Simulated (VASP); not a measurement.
# NbRu in VASP: notebook

Runs on NbRu. Level: PBEsol. Tasks: single point.

Program: VASP 6.6.1. These are calculated values, not measurements. Logs are shortened: lines on timing, memory, paths and dates and some standing lists are left out, and cuts for length are marked.

## (1) The cell of the first run

The structure is cubic, space group Pm-3m (No. 221). Conventional cell: a = 3.104 Å, b = 3.104 Å, c = 3.104 Å, α = 90.00°, β = 90.00°, γ = 90.00°. Nb (site symmetry m-3m) has 8 Ru at 2.69 Å and 6 Nb at 3.10 Å within 3.5 Å. Ru (site symmetry m-3m) has 8 Nb at 2.69 Å and 6 Ru at 3.10 Å within 3.5 Å.

## (2) Single point, PBEsol (strain -0.025 along x and y, -0.025 along z)

Input file INCAR:

```
SYSTEM = NbRu
  PREC = Accurate
  ENCUT = 520
  EDIFF = 1E-6
  ISMEAR = 0
  SIGMA = 0.15
  LREAL = .FALSE.
  LASPH = .TRUE.
  NELM = 60
  ALGO = Normal
  ISIF = 2
  LWAVE = .FALSE.
  LCHARG = .FALSE.
  GGA = PS
  NBANDS = 20
```

Input file KPOINTS:

```
Automatic mesh
0
G
  16 16 16
  0 0 0
```

Input file POSCAR:

```
NbRu
1.0
    3.1044000000      0.0000000000      0.0000000000
    0.0000000000      3.1044000000      0.0000000000
    0.0000000000      0.0000000000      3.1044000000
Nb Ru
1 1
Direct
    0.0000000000      0.0000000000      0.0000000000
    0.5000000000      0.5000000000      0.5000000000
```

Potentials or basis: VASP PAW PBE potentials, release 64 (Nb_sv, Ru_pv).

Started as:

```bash
> cat potpaw_PBE.64/Nb_sv/POTCAR potpaw_PBE.64/Ru_pv/POTCAR > POTCAR
> mpirun -np 1 vasp_std > vasp.out
```

OUTCAR:

```text
SYSTEM = NbRu
   PREC = Accurate
   ENCUT = 520
   EDIFF = 1E-6
   ISMEAR = 0
   LREAL = .FALSE.
   LASPH = .TRUE.
   NELM = 60
   ISIF = 2
   GGA = PS

 ion  position               nearest neighbor table
   1  0.000  0.000  0.000-   2 2.69   2 2.69   2 2.69   2 2.69   2 2.69   2 2.69   2 2.69   2 2.69

   2  0.500  0.500  0.500-   1 2.69   1 2.69   1 2.69   1 2.69   1 2.69   1 2.69   1 2.69   1 2.69

  LATTYP: Found a simple cubic cell.
 ALAT       =     3.1044000000

  Lattice vectors:

 A1 = (   3.1044000000,   0.0000000000,   0.0000000000)
 A2 = (   0.0000000000,   3.1044000000,   0.0000000000)
 A3 = (   0.0000000000,   0.0000000000,   3.1044000000)

Analysis of symmetry for initial positions (statically):
=====================================================================
 Subroutine PRICEL returns:
 Original cell was already a primitive cell.

 Routine SETGRP: Setting up the symmetry group for a
 simple cubic supercell.

 Subroutine GETGRP returns: Found 48 space group operations
 (whereof 48 operations were pure point group operations)
 out of a pool of 48 trial point group operations.

The static configuration has the point symmetry O_h .

Analysis of symmetry for dynamics (positions and initial velocities):
=====================================================================
 Subroutine PRICEL returns:
 Original cell was already a primitive cell.

 Routine SETGRP: Setting up the symmetry group for a
 simple cubic supercell.

 Subroutine GETGRP returns: Found 48 space group operations
 (whereof 48 operations were pure point group operations)
 out of a pool of 48 trial point group operations.

The dynamic configuration has the point symmetry O_h .

 Subroutine INISYM returns: Found 48 space group operations
 (whereof 48 operations are pure point group operations),
 and found     1 'primitive' translations

----------------------------------------------------------------------------------------

                                     Primitive cell

  volume of cell :      29.9180

  direct lattice vectors                    reciprocal lattice vectors
     3.104400000  0.000000000  0.000000000     0.322123438  0.000000000  0.000000000
     0.000000000  3.104400000  0.000000000     0.000000000  0.322123438  0.000000000
     0.000000000  0.000000000  3.104400000     0.000000000  0.000000000  0.322123438

  length of vectors
     3.104400000  3.104400000  3.104400000     0.322123438  0.322123438  0.322123438

  position of ions in fractional coordinates (direct lattice)
     0.000000000  0.000000000  0.000000000
     0.500000000  0.500000000  0.500000000

  ion indices of the primitive-cell ions
   primitive index   ion index
                 1           1
                 2           2

----------------------------------------------------------------------------------------

 KPOINTS: Automatic mesh

Automatic generation of k-mesh.
 Grid dimensions read from file:
 generate k-points for:   16   16   16

 Generating k-lattice:

  Cartesian coordinates                     Fractional coordinates (reciprocal lattice)
     0.020132715  0.000000000  0.000000000     0.062500000  0.000000000  0.000000000
     0.000000000  0.020132715  0.000000000     0.000000000  0.062500000  0.000000000
     0.000000000  0.000000000  0.020132715     0.000000000  0.000000000  0.062500000

  Length of vectors
     0.020132715  0.020132715  0.020132715

  Shift w.r.t. Gamma in fractional coordinates (k-lattice)
     0.000000000  0.000000000  0.000000000

 Subroutine IBZKPT returns following result:
 ===========================================

 Found    165 irreducible k-points:

 Following reciprocal coordinates:
            Coordinates               Weight
  0.000000  0.000000  0.000000      1.000000
  0.062500  0.000000  0.000000      6.000000
  0.125000  0.000000  0.000000      6.000000
  0.187500  0.000000  0.000000      6.000000
  0.250000  0.000000  0.000000      6.000000
  0.312500  0.000000  0.000000      6.000000
[... 16 lines left out ...]
  0.437500  0.125000  0.000000     24.000000
  0.500000  0.125000  0.000000     12.000000
 [... further k-points ...]
   k-points           NKPTS =    165   k-points in BZ     NKDIM =    165   number of bands    NBANDS=     20
   number of dos      NEDOS =    301   number of ions     NIONS =      2
   total plane-waves  NPLWV =  13824
   dimension x,y,z NGX =    24 NGY =   24 NGZ =   24
   dimension x,y,z NGXF=    48 NGYF=   48 NGZF=   48
   ions per type =               1   1
   NGX,Y,Z   is equivalent  to a cutoff of  12.85, 12.85, 12.85 a.u.
   NGXF,Y,Z  is equivalent  to a cutoff of  25.70, 25.70, 25.70 a.u.
 SYSTEM =  NbRu
   PREC   = accura    normal or accurate (medium, high low for compatibility)
   ISTART =      0    job   : 0-new  1-cont  2-samecut
   ICHARG =      2    charge: 1-file 2-atom 10-const
   ISPIN  =      1    spin polarized calculation?
   LNONCOLLINEAR =      F non collinear calculations
[... 79 lines left out ...]
      6     -17.8319      2.00000
[... 12 lines left out ...]
     19      21.9863      0.00000
     20      22.6085      0.00000

 k-point     3 :       0.1250    0.0000    0.0000
  band No.  band energies     occupation
      1     -41.9579      2.00000
      2     -29.7286      2.00000
      3     -29.7092      2.00000
      4     -29.7092      2.00000
      5     -17.9106      2.00000
      6     -17.8317      2.00000
[... 12 lines left out ...]
     19      21.3068      0.00000
     20      23.5267      0.00000

 k-point     4 :       0.1875    0.0000    0.0000
  band No.  band energies     occupation
      1     -41.9523      2.00000
      2     -29.7465      2.00000
      3     -29.7058      2.00000
      4     -29.7058      2.00000
      5     -17.9965      2.00000
      6     -17.8312      2.00000
[... 12 lines left out ...]
     19      20.4072      0.00000
     20      23.6888      0.00000

 k-point     5 :       0.2500    0.0000    0.0000
  band No.  band energies     occupation
      1     -41.9458      2.00000
      2     -29.7676      2.00000
      3     -29.7017      2.00000
      4     -29.7017      2.00000
      5     -18.0964      2.00000
      6     -17.8308      2.00000
[... 12 lines left out ...]
     19      19.4794      0.00000
     20      23.6875      0.00000

 k-point     6 :       0.3125    0.0000    0.0000
  band No.  band energies     occupation
      1     -41.9393      2.00000
      2     -29.7885      2.00000
      3     -29.6977      2.00000
      4     -29.6977      2.00000
      5     -18.1949      2.00000
      6     -17.8303      2.00000
[... 12 lines left out ...]
     19      18.6991      0.00000
     20      23.6874      0.00000

 k-point     7 :       0.3750    0.0000    0.0000
  band No.  band energies     occupation
      1     -41.9337      2.00000
      2     -29.8062      2.00000
      3     -29.6943      2.00000
      4     -29.6943      2.00000
      5     -18.2773      2.00000
      6     -17.8299      2.00000
[... 12 lines left out ...]
     19      18.2175      0.00000
     20      23.6872      0.00000
[... 277 lines left out ...]
 k-point    20 :       0.2500    0.1250    0.0000
  band No.  band energies     occupation
      1     -41.9398      2.00000
      2     -29.7692      2.00000
      3     -29.7201      2.00000
      4     -29.6992      2.00000
      5     -18.0887      2.00000
      6     -17.8967      2.00000
[... 12 lines left out ...]
     19      20.2414      0.00000
     20      24.0496      0.00000

 k-point    21 :       0.3125    0.1250    0.0000
  band No.  band energies     occupation
      1     -41.9329      2.00000
      2     -29.7909      2.00000
      3     -29.7180      2.00000
      4     -29.6954      2.00000
      5     -18.1824      2.00000
      6     -17.8936      2.00000
[... 12 lines left out ...]
     19      19.2902      0.00000
     20      23.6869      0.00000

 k-point    22 :       0.3750    0.1250    0.0000
  band No.  band energies     occupation
      1     -41.9270      2.00000
      2     -29.8092      2.00000
      3     -29.7162      2.00000
      4     -29.6921      2.00000
      5     -18.2610      2.00000
      6     -17.8907      2.00000
[... 12 lines left out ...]
     19      18.5601      0.00000
     20      23.6868      0.00000

 k-point    23 :       0.4375    0.1250    0.0000
  band No.  band energies     occupation
      1     -41.9231      2.00000
      2     -29.8215      2.00000
      3     -29.7149      2.00000
      4     -29.6900      2.00000
      5     -18.3130      2.00000
      6     -17.8888      2.00000
[... 12 lines left out ...]
     19      18.1535      0.00000
     20      23.6867      0.00000

 k-point    24 :       0.5000    0.1250    0.0000
  band No.  band energies     occupation
      1     -41.9217      2.00000
      2     -29.8258      2.00000
      3     -29.7145      2.00000
      4     -29.6892      2.00000
      5     -18.3312      2.00000
      6     -17.8881      2.00000
[... 12 lines left out ...]
     19      18.0375      0.00000
     20      23.6866      0.00000

 [... further k-points ...]

------------------------ aborting loop because EDIFF is reached ----------------------------------------

  FORCE on cell =-STRESS in cart. coord.  units (eV):
  Direction    XX          YY          ZZ          XY          YZ          ZX
  --------------------------------------------------------------------------------------
  -------------------------------------------------------------------------------------
  Total        1.6686772      1.6686772      1.6686772     -0.0000000      0.0000000     -0.0000000
  in kB       89.3613829     89.3613829     89.3613829     -0.0000000      0.0000000     -0.0000000
  external PRESSURE =      89.3613829 kB  Pullay stress =       0.0000000 kB

 VOLUME and BASIS-vectors are now :
 -----------------------------------------------------------------------------
  energy-cutoff  :      520.00
  volume of cell :       29.92
      direct lattice vectors                 reciprocal lattice vectors
     3.104400000  0.000000000  0.000000000     0.322123438  0.000000000  0.000000000
     0.000000000  3.104400000  0.000000000     0.000000000  0.322123438  0.000000000
     0.000000000  0.000000000  3.104400000     0.000000000  0.000000000  0.322123438

 POSITION                                       TOTAL-FORCE (eV/Angst)
 -----------------------------------------------------------------------------------
      0.00000      0.00000      0.00000         0.000000      0.000000      0.000000
      1.55220      1.55220      1.55220         0.000000      0.000000      0.000000
 -----------------------------------------------------------------------------------
    total drift:                                0.000000      0.000000     -0.000000

  FREE ENERGIE OF THE ION-ELECTRON SYSTEM (eV)
  ---------------------------------------------------
  free  energy   TOTEN  =       -21.4106327232 eV

  energy  without entropy=      -21.3756741238  energy(sigma->0) =      -21.39315342
```

Wall time 24 s (1 thread of Intel Xeon 6975P-C (Granite Rapids), shared host); peak memory 0.21 GiB.

What came out:

- Free energy: -21.4106 eV
- Pressure: 8.9 GPa
- Band gap on the k mesh: zero (an odd number of electrons rules out a gap without spin polarisation)

Caveat: the cell differs from its parent crystal (strain -0.025 along x and y, -0.025 along z); the cell stands under pressure; the PAW data sets were made with another functional, which shifts forces and pressure a little.

## (3) Single point, PBEsol (strain +0.025 along x and y, +0.025 along z)

Input file INCAR:

```
  PREC = Accurate
  ENCUT = 520
  EDIFF = 1E-6
  ISMEAR = 0
  SIGMA = 0.15
  LREAL = False
  LASPH = True
  NELM = 80
  ALGO = Fast
  ISIF = 2
  LWAVE = False
  LCHARG = False
  GGA = PS
  NBANDS = 20
```

Input file KPOINTS:

```
Automatic mesh
0
Gamma
  16 16 16
```

Input file POSCAR:

```
NbRu
1.0
    3.2636000000      0.0000000000      0.0000000000
    0.0000000000      3.2636000000      0.0000000000
    0.0000000000      0.0000000000      3.2636000000
Nb Ru
1 1
Direct
    0.0000000000      0.0000000000      0.0000000000
    0.5000000000      0.5000000000      0.5000000000
```

Potentials or basis: VASP PAW PBE potentials, release 64 (Nb_sv, Ru_pv).

Started as:

```bash
> cat potpaw_PBE.64/Nb_sv/POTCAR potpaw_PBE.64/Ru_pv/POTCAR > POTCAR
> mpirun -np 1 vasp_std > vasp.out
```

It took 42 s on 1 thread of Intel Xeon 6975P-C (Granite Rapids), shared host; peak memory 0.23 GiB.

The run converged. Its results:

| Property | Result |
| --- | --- |
| Free energy | -21.1340 eV |
| Pressure | -23.1 GPa |
| Band gap on the k mesh | zero (an odd number of electrons rules out a gap without spin polarisation) |

Levels at points of the mesh, in eV from the Fermi level:
```tsv
k point	band 11	band 12	band 13	band 14	band 15	band 16
(0.00, 0.00, 0.00)	-2.03	-2.03	-2.03	0.77	0.77	3.04
(0.50, 0.00, 0.00)	-2.01	-1.97	-1.97	-1.13	-0.19	-0.19
(0.50, 0.50, 0.00)	-3.50	-0.24	0.06	0.88	0.88	1.22
(0.50, 0.50, 0.50)	-2.60	-2.60	-2.60	-0.18	-0.18	3.01
```

Caveat: the cell differs from its parent crystal (strain +0.025 along x and y, +0.025 along z); the cell stands under tension; the PAW data sets were made with another functional, which shifts forces and pressure a little.

## (4) Single point, PBEsol (strain +0.050 along x and y, +0.050 along z)

Input file INCAR:

```
SYSTEM = NbRu
  ALGO = Fast
  EDIFF = 1E-6
  ENCUT = 520
  GGA = PS
  ISIF = 2
  ISMEAR = 0
  LASPH = .True.
  LCHARG = .False.
  LREAL = .False.
  LWAVE = .False.
  NBANDS = 20
  NELM = 100
  PREC = Accurate
  SIGMA = 0.15
```

Input file KPOINTS:

```
k-points
0
Gamma
  16 16 16
  0 0 0
```

Input file POSCAR:

```
NbRu
1.0
    3.3432000000      0.0000000000      0.0000000000
    0.0000000000      3.3432000000      0.0000000000
    0.0000000000      0.0000000000      3.3432000000
Nb Ru
1 1
Direct
    0.0000000000      0.0000000000      0.0000000000
    0.5000000000      0.5000000000      0.5000000000
```

Started as:

```bash
> cat potpaw_PBE.64/Nb_sv/POTCAR potpaw_PBE.64/Ru_pv/POTCAR > POTCAR
> mpirun -np 1 vasp_std > vasp.out
```

Run time: 87 s. Hardware: 1 thread of Intel Xeon 6975P-C (Granite Rapids), shared host; peak memory 0.24 GiB.

It converged, with:

* Free energy: -20.6836 eV
* Pressure: -31.8 GPa
* Band gap on the k mesh: zero (an odd number of electrons rules out a gap without spin polarisation)

Levels at points of the mesh, in eV from the Fermi level:
| k point | band 9 | band 10 | band 11 | band 12 | band 13 | band 14 | band 15 | band 16 | band 17 | band 18 |
| --- | --- | --- | --- | --- | --- | --- | --- | --- | --- | --- |
| (0.00, 0.00, 0.00) | -4.56 | -4.56 | -1.83 | -1.83 | -1.83 | 0.71 | 0.71 | 2.74 | 2.74 | 2.74 |
| (0.50, 0.00, 0.00) | -3.69 | -2.91 | -1.78 | -1.78 | -1.76 | -1.01 | -0.15 | -0.15 | 0.69 | 1.44 |
| (0.50, 0.50, 0.00) | -4.62 | -3.16 | -3.16 | -0.23 | 0.03 | 0.79 | 0.79 | 1.10 | 2.61 | 3.01 |
| (0.50, 0.50, 0.50) | -2.91 | -2.91 | -2.37 | -2.37 | -2.37 | -0.17 | -0.17 | 2.71 | 2.71 | 5.98 |

Caveat: the cell differs from its parent crystal (strain +0.050 along x and y, +0.050 along z); the cell stands under tension; the PAW data sets were made with another functional, which shifts forces and pressure a little.

## (5) Single point, PBEsol (strain -0.050 along x and y, -0.025 along z)

Input file INCAR:

```
PREC = Accurate
ENCUT = 520
EDIFF = 1E-7
ISMEAR = 0
SIGMA = 0.15
LREAL = False
LASPH = True
NELM = 60
ALGO = Fast
ISIF = 2
LWAVE = False
LCHARG = True
GGA = PS
LELF = True
LVHAR = True
NBANDS = 20
```

Input file KPOINTS:

```
Automatic mesh
0
Gamma
  16 16 16
```

Input file POSCAR:

```
NbRu
1.0
    3.0248000000      0.0000000000      0.0000000000
    0.0000000000      3.0248000000      0.0000000000
    0.0000000000      0.0000000000      3.1044000000
Nb Ru
1 1
Direct
    0.0000000000      0.0000000000      0.0000000000
    0.5000000000      0.5000000000      0.5000000000
```

Started as:

```bash
> cat potpaw_PBE.64/Nb_sv/POTCAR potpaw_PBE.64/Ru_pv/POTCAR > POTCAR
> mpirun -np 1 vasp_std > vasp.out
```

Run time: 1.9 min. Hardware: 1 thread of Intel Xeon 6975P-C (Granite Rapids), shared host; peak memory 0.33 GiB.

It converged, with:

* Free energy: -21.2557 eV
* Pressure: 25.9 GPa
* Band gap on the k mesh: zero (an odd number of electrons rules out a gap without spin polarisation)

Stress tensor (GPa, compression positive):
```
24.34  0.00  0.00
 0.00 24.34  0.00
 0.00  0.00 28.89
```

Levels at points of the mesh, in eV from the Fermi level:
```csv
k point,band 11,band 12,band 13,band 14,band 15,band 16
"(0.00, 0.00, 0.00)",-2.74,-2.74,-2.47,0.75,1.15,4.02
"(0.50, 0.00, 0.00)",-2.85,-2.63,-2.48,-1.52,-0.56,-0.27
"(0.50, 0.50, 0.00)",-4.82,-0.13,0.42,1.58,1.58,1.88
"(0.00, 0.00, 0.50)",-2.97,-2.41,-2.41,-1.40,-0.18,-0.18
"(0.50, 0.00, 0.50)",-4.50,-0.37,0.15,1.33,1.39,1.41
"(0.50, 0.50, 0.50)",-3.41,-3.22,-3.22,-0.22,-0.05,3.85
```

Caveat: the cell differs from its parent crystal (strain -0.050 along x and y, -0.025 along z); the cell stands under pressure; the PAW data sets were made with another functional, which shifts forces and pressure a little.

## (6) Overview

| cell | gap on the mesh (eV) | pressure (GPa) |
| --- | --- | --- |
| a = 3.104 Å, 2 atoms | none | 8.9 |
| a = 3.264 Å, 2 atoms | none | -23.1 |
| a = 3.343 Å, 2 atoms | none | -31.8 |
| a = 3.025, b = 3.025, c = 3.104 Å, 2 atoms | none | 25.9 |

Alike in all rows: task single point; level PBEsol; potentials or basis VASP PAW PBE potentials, release 64 (Nb_sv, Ru_pv); no spin polarisation; k mesh 16 × 16 × 16; cutoff (eV) 520; smearing gaussian 0.15 eV.

Caveats: the PAW data sets were made with another functional, which shifts forces and pressure a little; the cell stands under pressure (at least some runs); the cell stands under tension (at least some runs).

Total energies depend on the potentials used, so only differences within one code and one set of settings carry meaning.
